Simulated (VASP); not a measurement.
## P: free energy less that at the narrowest width against fermi-Dirac width σ, fitted and tested on a withheld row

System: P, 4 P in the cell. From the study “How precision settings and smearing change a VASP run on P”.

Method: convergence of LDA results with the smearing; plane waves and PAW (VASP 6.6.1). The fastest converged run is PREC = Medium, at 4 s against 6.4 s; on a shared host such times are rough. LASPH acts on gradient terms inside the spheres, which LDA lacks, so this test can't show its weight.

One cell and one 8×6×5 mesh.

The table, with one value held back:

```
Fermi-Dirac width σ (eV)  free energy less that at the narrowest width (meV/atom)
                    0.01                                                     0.00
                    0.05                                                    -0.28
                     0.1                                                    -1.11
                     0.2                                                        ?
                     0.5                                                   -72.51
```

Q: Choose a law, fit it, and give the withheld free energy less that at the narrowest width (fermi-Dirac width σ = 0.2 eV).

**Law.** In a metal whose density of states N is smooth at the Fermi level, smearing lowers the free energy by π² N σ²/6; the slope and curvature of N add a term in σ⁴, so the fit is a parabola in s = σ². In symbols, F = c0 + c1 s + c2 s², with free energy less that at the narrowest width in meV/atom.

**Fit.** Least squares on 4 rows gives c0 = -8.0716e-4, c1 = -103.845 and c2 = -744.768.

| Fermi-Dirac width σ (eV) | s | computed | fit | computed − fit |
| --- | --- | --- | --- | --- |
| 0.01 | 1.000e-4 | 0.00 | -0.011 | 0.011 |
| 0.05 | 0.0025 | -0.28 | -0.265 | -0.015 |
| 0.1 | 0.01 | -1.11 | -1.114 | 0.004 |
| 0.5 | 0.25 | -72.51 | -72.510 | 0.000 |

The linear term gives N = 0.063 states per eV and atom, an average over the width; on a finite mesh the narrowest widths see single levels, not a smooth N.

**Prediction.** At fermi-Dirac width σ = 0.2 eV, s = 0.04, so the law predicts -5.346 meV/atom. The computed value is -4.99 meV/atom, 0.356 above the prediction. The row lies between fitted rows, so this is an interpolation.

Wall times in the study that this comes from, which may hold more runs than are used here (VASP, SCF, LDA, P, 4 atoms, k-mesh 8×6×5, cutoff 400 eV): 18 runs, 4 to 9.6 s each, on 4 MPI ranks of Intel Xeon 6975P-C (Granite Rapids), shared host.

[Lines on the potential files, build, host, timing and source positions are cut from VASP's logs without a mark.]

[Logs are printed without paths, hosts, clocks, repeated set-up lines and the standing remarks that a program may print on its own settings, such as how far it seeks lower states.]

[Hosts, paths, dates, database ids (printed as entryN), source tags and the programs' standing remarks are cut or masked in the printed files.]

[A measured line is paired with the nearest computed mode of its activity, which favours agreement.]

[In band tables of VASP the shares of atoms and orbitals are scaled to a sum of 1 inside the atoms' spheres.]
